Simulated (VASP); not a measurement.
# ZrOs (Pm-3m) in VASP: further runs

The runs below take ZrOs through single point, relaxation of cell and atoms, with PBEsol.

Everything below comes from runs of VASP 6.6.1. Logs are shortened: lines on timing, memory, paths and dates and some standing lists are left out, and cuts for length are marked.

## (1) The crystal as given

Symmetry: Pm-3m, No. 221, cubic system. The conventional cell has a = 3.263 Å, b = 3.263 Å, c = 3.263 Å, α = 90.00°, β = 90.00°, γ = 90.00°. Zr (site symmetry m-3m) has 8 Os at 2.83 Å as nearest neighbours. Around Os (site symmetry m-3m) lie 8 Zr at 2.83 Å.

## (2) Single point, PBEsol

Input file INCAR:

```
  PREC = Accurate
  ENCUT = 520
  EDIFF = 1E-6
  ISMEAR = 0
  SIGMA = 0.1
  LREAL = F
  LASPH = T
  NELM = 100
  ALGO = Normal
  ISIF = 2
  LWAVE = F
  LCHARG = F
  GGA = PS
  NBANDS = 17
```

Input file KPOINTS:

```
regular mesh
0
Gamma
  6 6 6
```

Input file POSCAR:

```
ZrOs
1.0
    3.2630000000      0.0000000000      0.0000000000
    0.0000000000      3.2630000000      0.0000000000
    0.0000000000      0.0000000000      3.2630000000
Zr Os
1 1
Direct
    0.5000000000      0.5000000000      0.5000000000
    0.0000000000      0.0000000000      0.0000000000
```

Potentials or basis: VASP PAW PBE potentials, release 64 (Zr_sv, Os).

Started as:

```sh
$ cat potpaw_PBE.64/Zr_sv/POTCAR potpaw_PBE.64/Os/POTCAR > POTCAR
$ mpirun -np 1 vasp_std > vasp.out
```

OUTCAR:

```text
PREC = Accurate
   ENCUT = 520
   EDIFF = 1E-6
   ISMEAR = 0
   LREAL = F
   LASPH = T
   NELM = 100
   ISIF = 2
   GGA = PS

 ion  position               nearest neighbor table
   1  0.500  0.500  0.500-   2 2.83   2 2.83   2 2.83   2 2.83   2 2.83   2 2.83   2 2.83   2 2.83

   2  0.000  0.000  0.000-   1 2.83   1 2.83   1 2.83   1 2.83   1 2.83   1 2.83   1 2.83   1 2.83

  LATTYP: Found a simple cubic cell.
 ALAT       =     3.2630000000

  Lattice vectors:

 A1 = (   3.2630000000,   0.0000000000,   0.0000000000)
 A2 = (   0.0000000000,   3.2630000000,   0.0000000000)
 A3 = (   0.0000000000,   0.0000000000,   3.2630000000)

Analysis of symmetry for initial positions (statically):
=====================================================================
 Subroutine PRICEL returns:
 Original cell was already a primitive cell.

 Routine SETGRP: Setting up the symmetry group for a
 simple cubic supercell.

 Subroutine GETGRP returns: Found 48 space group operations
[... 9 lines left out ...]

 Routine SETGRP: Setting up the symmetry group for a
 simple cubic supercell.

 Subroutine GETGRP returns: Found 48 space group operations
[... 11 lines left out ...]
                                     Primitive cell

  volume of cell :      34.7417

  direct lattice vectors                    reciprocal lattice vectors
     3.263000000  0.000000000  0.000000000     0.306466442  0.000000000  0.000000000
     0.000000000  3.263000000  0.000000000     0.000000000  0.306466442  0.000000000
     0.000000000  0.000000000  3.263000000     0.000000000  0.000000000  0.306466442

  length of vectors
     3.263000000  3.263000000  3.263000000     0.306466442  0.306466442  0.306466442

  position of ions in fractional coordinates (direct lattice)
     0.500000000  0.500000000  0.500000000
     0.000000000  0.000000000  0.000000000

  ion indices of the primitive-cell ions
   primitive index   ion index
                 1           1
                 2           2

----------------------------------------------------------------------------------------

 KPOINTS: regular mesh

Automatic generation of k-mesh.
 Grid dimensions read from file:
 generate k-points for:    6    6    6

 Generating k-lattice:

  Cartesian coordinates                     Fractional coordinates (reciprocal lattice)
     0.051077740  0.000000000  0.000000000     0.166666667  0.000000000  0.000000000
     0.000000000  0.051077740  0.000000000     0.000000000  0.166666667  0.000000000
[... 51 lines left out ...]
   ENCUT  =  520.0 eV  38.22 Ry    6.18 a.u.   6.07  6.07  6.07*2*pi/ulx,y,z
   NELM   =    100;   NELMIN=  2; NELMDL= -5     # of ELM steps
   EDIFF  = 0.1E-05   stopping-criterion for ELM
   LREAL  =      F    real-space projection
   EDIFFG = 0.1E-04   stopping-criterion for IOM
   NSW    =      0    number of steps for IOM
   IBRION =     -1    ionic relax: 0-MD 1-quasi-New 2-CG
   NFREE  =      0    steps in history (QN), initial steepest desc. (CG)
   ISIF   =      2    stress and relaxation
   ISYM   =      2    0-nonsym 1-usesym 2-fastsym
   POTIM  = 0.5000    time-step for ionic-motion
   TEBEG  =    0.0;   TEEND  =   0.0 temperature during run
   PSTRESS=    0.0 pullay stress
   NELECT =      20.0000    total number of electrons
   NUPDOWN=      -1.0000    fix difference up-down
   EMIN   =  10.00;   EMAX   =-10.00  energy-range for DOS
   EFERMI =   0.00;   METHOD = LEGACY
   ISMEAR =     0;   SIGMA  =   0.10  broadening in eV -4-tet -1-fermi 0-gaus
   EFERMI_NEDOS =   21; number of points for ismear=-14 and -15
   IALGO  =     38    algorithm
   IMIX   =      4    mixing-type and parameters
     AMIX     =   0.40;   BMIX     =  1.00
     AMIX_MAG =   1.60;   BMIX_MAG =  1.00
  volume/ion in A,a.u.               =      17.37       117.22
  Fermi-wavevector in a.u.,A,eV,Ry     =   1.361866  2.573554 25.234445  1.854679
  Thomas-Fermi vector in A             =   2.488405
   LORBIT       =      0    0 simple, 1 ext, 2 COOP (PROOUT), +10 PAW based schemes
   GGA     = PS    functional components
   LHFCALC =     F    Hartree Fock is set to
   AEXX    =    0.0000 exact exchange contribution
   IVDW    =     0    specifies the selected vdW correction
   LEPSILON=     F    determine dielectric tensor
   LRPA    =     F    only Hartree local field effects (RPA)
 non-spin polarized calculation
 Gauss-broadening in eV      SIGMA  =   0.10
  energy-cutoff  :      520.00
  volume of cell :       34.74
 maximum number of plane-waves:       968
   NGX = 13   NGY = 13   NGZ = 13

 number of electron      20.0000000 magnetization

 Free energy of the ion-electron system (eV)
  ---------------------------------------------------
  ext. energy  EPLUGINS =         0.00000000
  ---------------------------------------------------
  free energy    TOTEN  =       -22.34412988 eV

  energy without entropy =      -22.33806435  energy(sigma->0) =      -22.34109711

 E-fermi :   9.8711     XC(G=0): -12.7671

 val. band max:        9.6824975774   @ k =   0.5000   0.3333   0.0000
 cond. band min:       9.8930928999   @ k =   0.5000   0.1667   0.0000
 fundamental gap:      0.2105953226
 Fermi energy:         9.8711479487

 k-point     1 :       0.0000    0.0000    0.0000
  band No.  band energies     occupation
      1     -38.9148      2.00000
      2     -16.8045      2.00000
      3     -16.8045      2.00000
      4     -16.8045      2.00000
      5       1.6815      2.00000
      6       4.4623      2.00000
[... 377 lines left out ...]
      4     -17.2058      2.00000
      5       6.7649      2.00000
      6       6.7649      2.00000
[... 9 lines left out ...]
     16      20.4671      0.00000
     17      20.4671      0.00000

------------------------ aborting loop because EDIFF is reached ----------------------------------------

  FORCE on cell =-STRESS in cart. coord.  units (eV):
  Direction    XX          YY          ZZ          XY          YZ          ZX
  --------------------------------------------------------------------------------------
  -------------------------------------------------------------------------------------
  Total       -0.6301151     -0.6301151     -0.6301151      0.0000000     -0.0000000      0.0000000
  in kB      -29.0589061    -29.0589061    -29.0589061      0.0000000     -0.0000000      0.0000000
  external PRESSURE =     -29.0589061 kB  Pullay stress =       0.0000000 kB

 VOLUME and BASIS-vectors are now :
 -----------------------------------------------------------------------------
  energy-cutoff  :      520.00
  volume of cell :       34.74
      direct lattice vectors                 reciprocal lattice vectors
     3.263000000  0.000000000  0.000000000     0.306466442  0.000000000  0.000000000
     0.000000000  3.263000000  0.000000000     0.000000000  0.306466442  0.000000000
     0.000000000  0.000000000  3.263000000     0.000000000  0.000000000  0.306466442

 POSITION                                       TOTAL-FORCE (eV/Angst)
 -----------------------------------------------------------------------------------
      1.63150      1.63150      1.63150         0.000000      0.000000      0.000000
      0.00000      0.00000      0.00000         0.000000      0.000000      0.000000
 -----------------------------------------------------------------------------------
    total drift:                                0.000000     -0.000000     -0.000000

  FREE ENERGIE OF THE ION-ELECTRON SYSTEM (eV)
  ---------------------------------------------------
  free  energy   TOTEN  =       -22.3441298809 eV

  energy  without entropy=      -22.3380643479  energy(sigma->0) =      -22.34109711
```

OSZICAR:

```text
N       E                     dE             d eps       ncg     rms          rms(c)
DAV:   1     0.152306571388E+03    0.15231E+03   -0.10444E+04   696   0.115E+03
DAV:   2    -0.138185714413E+02   -0.16613E+03   -0.15773E+03   745   0.347E+02
DAV:   3    -0.230541395184E+02   -0.92356E+01   -0.91267E+01  1095   0.692E+01
DAV:   4    -0.234125534647E+02   -0.35841E+00   -0.35773E+00   825   0.861E+00
DAV:   5    -0.234209684599E+02   -0.84150E-02   -0.84141E-02   973   0.128E+00    0.201E+01
DAV:   6    -0.225778075969E+02    0.84316E+00   -0.12279E+00   752   0.823E+00    0.823E+00
DAV:   7    -0.223763333988E+02    0.20147E+00   -0.68035E-01   867   0.597E+00    0.220E+00
DAV:   8    -0.223448730866E+02    0.31460E-01   -0.15630E-01   930   0.274E+00    0.821E-01
DAV:   9    -0.223440947027E+02    0.77838E-03   -0.12460E-02   729   0.104E+00    0.993E-02
DAV:  10    -0.223441148422E+02   -0.20139E-04   -0.34445E-04   933   0.146E-01    0.428E-02
DAV:  11    -0.223441293418E+02   -0.14500E-04   -0.25584E-05  1006   0.421E-02    0.896E-03
DAV:  12    -0.223441298809E+02   -0.53914E-06   -0.18789E-06   623   0.113E-02
   1 F= -.22344130E+02 E0= -.22341097E+02  d E =-.606553E-02
```

stdout:

```text
POSCAR found type information on POSCAR ZrOs
 POSCAR found :  2 types and       2 ions
 scaLAPACK will be used
 -----------------------------------------------------------------------------
|                                                                             |
|                                                                             |
|     You enforced a specific xc type in the INCAR file but a different       |
|     I HOPE YOU KNOW WHAT YOU ARE DOING!                                     |
|                                                                             |
 -----------------------------------------------------------------------------

 LDA part: xc-table for (Slater+PW92), standard interpolation
 POSCAR, INCAR and KPOINTS ok, starting setup
 FFT: planning ... GRIDC
 FFT: planning ... GRID_SOFT
 FFT: planning ... GRID
 WAVECAR not read
 entering main loop
```

Run time: 7 s. Hardware: 1 thread of Intel Xeon Platinum 8259CL at 2.50GHz (Skylake/Cascade Lake), shared host; peak memory 0.14 GiB.

Results:

```
Free energy            : -22.3441 eV
Pressure               : -2.9 GPa
Band gap on the k mesh : none (metal or under the smearing width)
```

Caveat: the PAW data sets were made with another functional, which shifts forces and pressure a little.

## (3) Single point, PBEsol (cell and atoms relaxed tightly for response)

Input file INCAR:

```
SYSTEM = ZrOs
PREC = Accurate ; ENCUT = 520
EDIFF = 1E-6 ; ISMEAR = -1
SIGMA = 0.15 ; LREAL = .FALSE.
LASPH = .TRUE. ; NELM = 100
ALGO = Normal ; ISIF = 2
LWAVE = .FALSE. ; LCHARG = .FALSE.
GGA = PS ; NBANDS = 17
```

Input file KPOINTS:

```
Automatic mesh
0
G
  14 14 14
  0 0 0
```

Input file POSCAR:

```
ZrOs
1.0
    3.2468908927      0.0000000000      0.0000000000
    0.0000000000      3.2468908927      0.0000000000
    0.0000000000      0.0000000000      3.2468908927
Zr Os
1 1
Direct
    0.5000000000      0.5000000000      0.5000000000
    0.0000000000      0.0000000000      0.0000000000
```

Potentials or basis: VASP PAW PBE potentials, release 64 (Zr_sv, Os).

Started as:

```sh
$ cat potpaw_PBE.64/Zr_sv/POTCAR potpaw_PBE.64/Os/POTCAR > POTCAR
$ mpirun -np 1 vasp_std > vasp.out
```

Wall time 28 s (1 thread of Intel Xeon Platinum 8259CL at 2.50GHz (Skylake/Cascade Lake), shared host); peak memory 0.19 GiB.

The run converged. Its results:

```
Free energy            : -22.4355 eV
Pressure               : 0.1 GPa
Band gap on the k mesh : none (metal or under the smearing width)
```

Levels at points of the mesh, in eV from the Fermi level:
```csv
k point,band 8,band 9,band 10,band 11,band 12,band 13
"(0.00, 0.00, 0.00)",-1.57,-1.57,-1.57,2.21,2.21,5.36
"(0.50, 0.00, 0.00)",-1.65,-1.65,-1.13,-0.65,1.03,1.03
"(0.50, 0.50, 0.00)",-3.33,0.56,0.64,1.30,1.30,2.90
"(0.50, 0.50, 0.50)",-2.15,-2.15,-2.15,0.66,0.66,4.00
```

Caveat: the PAW data sets were made with another functional, which shifts forces and pressure a little. Spin-orbit coupling is left out, which matters for the levels of Os.

## (4) Relaxation of cell and atoms, PBEsol (cell and atoms relaxed tightly for response)

Input file INCAR:

```
  PREC = Accurate
  ENCUT = 600
  EDIFF = 1E-7
  ISMEAR = -1
  SIGMA = 0.15
  LREAL = F
  LASPH = T
  NELM = 100
  ALGO = Normal
  ISIF = 3
  LWAVE = F
  LCHARG = F
  GGA = PS
  IBRION = 2
  NSW = 80
  EDIFFG = -0.001
```

Input file KPOINTS:

```
regular mesh
0
Gamma
  14 14 14
```

Input file POSCAR:

```
ZrOs
1.0
    3.2472928019      0.0000000000      0.0000000000
    0.0000000000      3.2472928019      0.0000000000
    0.0000000000      0.0000000000      3.2472928019
Zr Os
1 1
Direct
    0.5000000000      0.5000000000      0.5000000000
    0.0000000000      0.0000000000      0.0000000000
```

Started as:

```sh
$ cat potpaw_PBE.64/Zr_sv/POTCAR potpaw_PBE.64/Os/POTCAR > POTCAR
$ mpirun -np 1 vasp_std > vasp.out
```

Wall time 1.9 min (1 thread of Intel Xeon Platinum 8259CL at 2.50GHz (Skylake/Cascade Lake), shared host); peak memory 0.23 GiB.

It converged, with:

| Quantity | Value |
| --- | --- |
| Free energy | -22.4362 eV |
| Relaxed volume | 17.13 Å³/atom |
| Relaxed cell | a = 3.248 Å, b = 3.248 Å, c = 3.248 Å, α = 90.00°, β = 90.00°, γ = 90.00° |
| Space group after relaxing (to 0.05 Å) | Pm-3m (No. 221) |
| Energy gained by relaxing | 0.0 meV/atom |
| Ionic steps | 3 |
| Pressure after relaxing | 0.0 GPa |
| Band gap on the k mesh | none (metal or under the smearing width) |

Final structure:
```
CELL_PARAMETERS angstrom
3.24774 0.00000 0.00000
0.00000 3.24774 0.00000
0.00000 0.00000 3.24774
ATOMIC_POSITIONS crystal
Zr 0.50000 0.50000 0.50000
Os 0.00000 0.00000 0.00000
```

Levels at points of the mesh, in eV from the Fermi level:
| k point | band 6 | band 7 | band 8 | band 9 | band 10 | band 11 | band 12 | band 13 | band 14 |
| --- | --- | --- | --- | --- | --- | --- | --- | --- | --- |
| (0.00, 0.00, 0.00) | -5.26 | -5.26 | -1.57 | -1.57 | -1.57 | 2.21 | 2.21 | 5.35 | 5.35 |
| (0.50, 0.00, 0.00) | -3.54 | -3.52 | -1.64 | -1.64 | -1.12 | -0.65 | 1.03 | 1.03 | 1.10 |
| (0.50, 0.50, 0.00) | -5.01 | -3.33 | -3.33 | 0.56 | 0.64 | 1.30 | 1.30 | 2.90 | 5.22 |
| (0.50, 0.50, 0.50) | -2.86 | -2.86 | -2.14 | -2.14 | -2.14 | 0.66 | 0.66 | 4.00 | 5.40 |

Caveat: the PAW data sets were made with another functional, which shifts forces and pressure a little.

## (5) The runs side by side

```tsv
task	cell	k mesh	cutoff (eV)	smearing	gap on the mesh (eV)	pressure (GPa)
single point	as given	6 × 6 × 6	520	gaussian 0.1 eV	none	-2.9
single point	cell and atoms relaxed tightly for response	14 × 14 × 14	520	fermi-dirac 0.15 eV	none	0.1
relaxation of cell and atoms	relaxed from: cell and atoms relaxed tightly for response	14 × 14 × 14	600	fermi-dirac 0.15 eV	none	0.0
```

Alike in all rows: level PBEsol; potentials or basis VASP PAW PBE potentials, release 64 (Zr_sv, Os); no spin polarisation.

Caveats: the PAW data sets were made with another functional, which shifts forces and pressure a little.

Absolute energies hang on the potentials; compare differences alone.
